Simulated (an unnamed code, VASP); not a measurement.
# SiC (Moissanite) in two plane-wave programs, part 2 of 2

Aim: how closely do two programs agree when they are given the same cell, functional and k mesh?  The cell comes out of the VASP series on this material, whose earlier steps may have relaxed, scaled or displaced it; both programs get it as it stands.

VASP 6.6.1 and the unnamed code.

So far. Step 4 (Differences): The walks stopped with 0.00 GPa left in the unnamed code and 0.01 GPa in VASP; each walk ends within a tolerance, so the volume difference is uncertain by about these residues over the bulk modulus, most in soft cells.

**5. VASP: zone-centre phonons, PBE**

Level of this step: PBE; plane waves and PAW (Si, C) (VASP).

Second derivatives magnify differences that forces hide, and they need a tight electronic threshold. The cell compared in this pair holds 42.00 Å³, against 40.65 Å³ for the pair before.

INCAR reads:

```
SYSTEM = SiC
PREC = Accurate
ENCUT = 520
EDIFF = 1E-08
NELM = 100
ISMEAR = 0
SIGMA = 0.03
LREAL = .FALSE.
ALGO = Normal
GGA = PE
NBANDS = 14
LORBIT = 11
LWAVE = .FALSE.
LCHARG = .FALSE.
KPAR = 8
IBRION = 8
LEPSILON = .TRUE.
LPEAD = .TRUE.
ISIF = 2
```

POSCAR reads:

```
SiC
1.0
    3.0917132500      0.0000000000      0.0000000000
   -1.5458566250      2.6775022157      0.0000000000
    0.0000000000      0.0000000000      5.0740574392
Si C
2 2
Direct
    0.6666666667      0.3333333333      0.5045835713
    0.3333333333      0.6666666667      0.0045835713
    0.6666666667      0.3333333333      0.8804164287
    0.3333333333      0.6666666667      0.3804164287
```

KPOINTS reads:

```
Automatic mesh
0
Gamma
12 12 6
0 0 0
```

PAW data sets: Si and C (PBE family, release 64).

The run is started by

```console
> mpirun -np 8 vasp_std
```

Numbers of over 12 decimals in the logs are rounded to 6 here.

The program printed:

```text
[banner, memory and clock lines left out]
running    8 mpi-ranks, on    1 nodes
[...]
[... a notice as in an earlier step ...]

 LDA part: xc-table for (Slater+PW92), standard interpolation
 POSCAR, INCAR and KPOINTS ok, starting setup
[...]
entering main loop
       N       E                     dE             d eps       ncg     rms          rms(c)
DAV:   1     0.288479872520E+02    0.28848E+02   -0.72627E+03  2128   0.102E+03
DAV:   2    -0.308811995326E+02   -0.59729E+02   -0.54348E+02  3042   0.171E+02
DAV:   3    -0.337235429156E+02   -0.28423E+01   -0.28282E+01  2908   0.352E+01
DAV:   4    -0.337506326775E+02   -0.27090E-01   -0.27084E-01  2470   0.414E+00
[...]
DAV:  14    -0.301102561645E+02   -0.41531E-07   -0.10613E-08  2184   0.792E-04    0.121E-03
DAV:  15    -0.301102561291E+02    0.35391E-07   -0.13195E-08  1850   0.776E-04    0.738E-05
DAV:  16    -0.301102561233E+02    0.58094E-08   -0.23136E-09  1310   0.368E-04
   1 F= -.30110256E+02 E0= -.30110256E+02  d E =-.436236E-19
[...]
RMM:  12    -0.125459500619E+00   -0.91013E-08    0.21688E-09 21310   0.342E-06    0.414E-07
 first order change of Fermi-energy  -0.26436E-04
 force on displaced ion       3 direction 1 : -18.750   0.000  -0.000
 Born effective charge ion    3 direction 1 :  -2.651  -0.000  -0.000
 Linear response progress:
  Degree of freedom:   4/  4
       N       E                     dE             d eps       ncg     rms          rms(c)
RMM:   1    -0.139164168928E+00   -0.13916E+00    0.89291E-02  6036   0.212E+00
RMM:   2    -0.134393836921E+00    0.47703E-02   -0.14812E-03  4600   0.442E-01    0.210E-01
RMM:   3    -0.134224139345E+00    0.16970E-03   -0.21307E-03  4705   0.227E-01    0.105E-01
RMM:   4    -0.134850938092E+00   -0.62680E-03   -0.49986E-04  4737   0.114E-01    0.377E-02
[...]
RMM:  11    -0.135066386385E+00   -0.98909E-07    0.16401E-08  5223   0.454E-05    0.547E-06
RMM:  12    -0.135066357755E+00    0.28630E-07   -0.28311E-09  5249   0.111E-05    0.210E-06
RMM:  13    -0.135066361354E+00   -0.35986E-08    0.22897E-09  4876   0.373E-06    0.652E-07
 first order change of Fermi-energy   0.35877E+00
 force on displaced ion       3 direction 3 :  -0.000   0.000 -23.417
 Born effective charge ion    3 direction 3 :   0.000  -0.000  -2.849
 Born effective charges drift removed
 Linear response finished
```

From OUTCAR (step 5):

```text
 POSITION                                       TOTAL-FORCE (eV/Angst)
 -----------------------------------------------------------------------------------
      1.54586      0.89250      2.56029         0.000000      0.000000     -0.000083
     -0.00000      1.78500      0.02326        -0.000000      0.000000     -0.000083
      1.54586      0.89250      4.46728        -0.000000     -0.000000      0.000083
     -0.00000      1.78500      1.93025        -0.000000      0.000000      0.000083
 -----------------------------------------------------------------------------------
    total drift:                               -0.000000      0.000000     -0.000066

 MACROSCOPIC STATIC DIELECTRIC TENSOR (including local field effects in DFT)
 ------------------------------------------------------
           6.941502     0.000000     0.000000
           0.000000     6.941502     0.000000
           0.000000     0.000000     7.308174
 ------------------------------------------------------

 MACROSCOPIC STATIC DIELECTRIC TENSOR IONIC CONTRIBUTION
 ------------------------------------------------------
           3.229892     0.000000    -0.000000
           0.000000     3.229892     0.000000
          -0.000000     0.000000     4.025943
 ------------------------------------------------------

[... 1 part as in an earlier step ...]
```

Energies printed during the response cycles are not total energies of the cell.

**6. The unnamed code: zone-centre phonons, PBE**

The same cell, functional and mesh now go to the unnamed code, which takes its cutoff from its data sets.

input.yaml reads:

```yaml
crystal:
  lattice:
    - [3.09171325, 0.0, 0.0]
    - [-1.545856625, 2.6775022157, 0.0]
    - [0.0, 0.0, 5.0740574392]
  atoms:
    - { symbol: Si, position: [0.6666666667, 0.3333333333, 0.5045835713] }
    - { symbol: Si, position: [0.3333333333, 0.6666666667, 0.0045835713] }
    - { symbol: C, position: [0.6666666667, 0.3333333333, 0.8804164287] }
    - { symbol: C, position: [0.3333333333, 0.6666666667, 0.3804164287] }
hamiltonian:
  xc: pbe
  pseudopotentials: { kind: paw }
kpoints:
  mp_grid: { grid: [12, 12, 6] }
scf:
  occupations: { method: fixed }
phonons:
  method: dfpt
  qpoints: [[0, 0, 0]]
  dielectric: true
  rigid_motions: translations
```

The run is started by

```console
> dft run input.yaml --threads 4 --pin off --max-ram 9216MiB --backend cpu --events-out ev --progress --plain --runs-dir out
```

The program printed:

```text
[...]
Crystal: 4 atoms, lattice volume = 42.003 Å³
Basis set: ecut = 420 eV, 809 PW (Γ), exchange–correlation on 48×48×72 points (8 copies of the dense FFT grid, shifted against one another)
Bands: 12, of which v1, the nominal top of the filled ones, is band 8 counted from 1 (7 counted from 0)
Symmetry: 12 space group operations
k-points: 242 of 864 (irreducible under 2 space group operations, time reversal used)
[...]
742.82      2             0.0000
        778.42      2            77.8469
        814.98      1             0.0000
        934.60      1            44.9170
--- Phonons (arbitrary-q DFPT): 1 explicit q-point ---
  q = [0, 0, 0] (of the zone-centre solve; hermiticity 1.17e-7, symmetrization 6.79e-8): -0.00 -0.00 0.00 256.69 256.69 584.57 742.82 742.82 749.69 778.42 778.42 814.98
  sum rule: each row above includes the acoustic sum rule's correction from the zone centre's row sums; it moved no ω² by more than (0.99 cm⁻¹)²
[key lines of the parts left out:]
SCF converged after 7 iterations
Free energy (F): -1774.309084 eV
Fermi energy:    9.437809 eV
```

It took 38 s on 4 threads of Arm Neoverse V1, shared host; peak memory 0.8 GiB.

**7. Differences**

What differs besides the data sets and the points named for the pairs above, as far as they apply: VASP leaves aspherical gradient terms in its spheres out (LASPH is not set), the unnamed code keeps them. Total energies have different zeros and are not compared.

Compared:

| quantity | unnamed code | VASP | difference |
| --- | --- | --- | --- |
| ε∞ xx | 6.95 | 6.94 | +0.16 % |
| ε∞ yy | 6.95 | 6.94 | +0.16 % |
| ε∞ zz | 7.32 | 7.31 | +0.21 % |
| Born charge of Si1 (mean of the diagonal) (e) | 2.73 | 2.72 | +0.01 |
| Born charge of C3 (mean of the diagonal) (e) | -2.73 | -2.72 | -0.01 |
| mode 4 to 5 (cm⁻¹) | 256.7 | 257.1 | -0.17 % |
| mode 6 (cm⁻¹) | 584.6 | 584.1 | +0.08 % |
| mode 7 to 8 (cm⁻¹) | 742.8 | 742.9 | -0.01 % |
| mode 9 (cm⁻¹) | 749.7 | 749.6 | +0.01 % |
| mode 10 to 11 (cm⁻¹) | 778.4 | 778.5 | -0.01 % |
| mode 12 (cm⁻¹) | 815.0 | 816.7 | -0.21 % |

**8. What moves the difference**

An all-electron run, which needs no data sets, serves as referee.

| run | difference in mode 12 (%) |
| --- | --- |
| as above | -0.21 |
| unnamed code's all-electron LAPW method | -0.29 |

The further unnamed-code run took 3 min on 4 threads of Arm Neoverse V1, shared host.

**9. Outcome**

```json
{
 "difference in volume (relaxation of cell and atoms, LDA)": "-0.17 %",
 "difference in mode 12 (zone-centre phonons, PBE)": "-0.21 %"
}
```

What this shows: The difference in volume is -0.17 % (relaxation of cell and atoms, LDA), within the 1.2 % picked in this series as the mark of a large difference, as far as the stopping tolerances let one tell. For zone-centre phonons, PBE: no further run halves the difference in mode 12; only the unnamed code's side was varied. The all-electron run, which needs no data set, lies 0.29 % from VASP and 0.081 % from the unnamed code's PAW result, so it sides with the unnamed code. Differences of this kind measure data sets and numerical settings, not the functional's error against experiment.

[Lines on the potential files, build, host, timing and source positions are cut from VASP's logs without a mark.]

[Logs are printed without paths, hosts, clocks, repeated set-up lines and the standing remarks that a program may print on its own settings, such as how far it seeks lower states.]

[Hosts, paths, dates, database ids (printed as entryN), source tags and the programs' standing remarks are cut or masked in the printed files.]
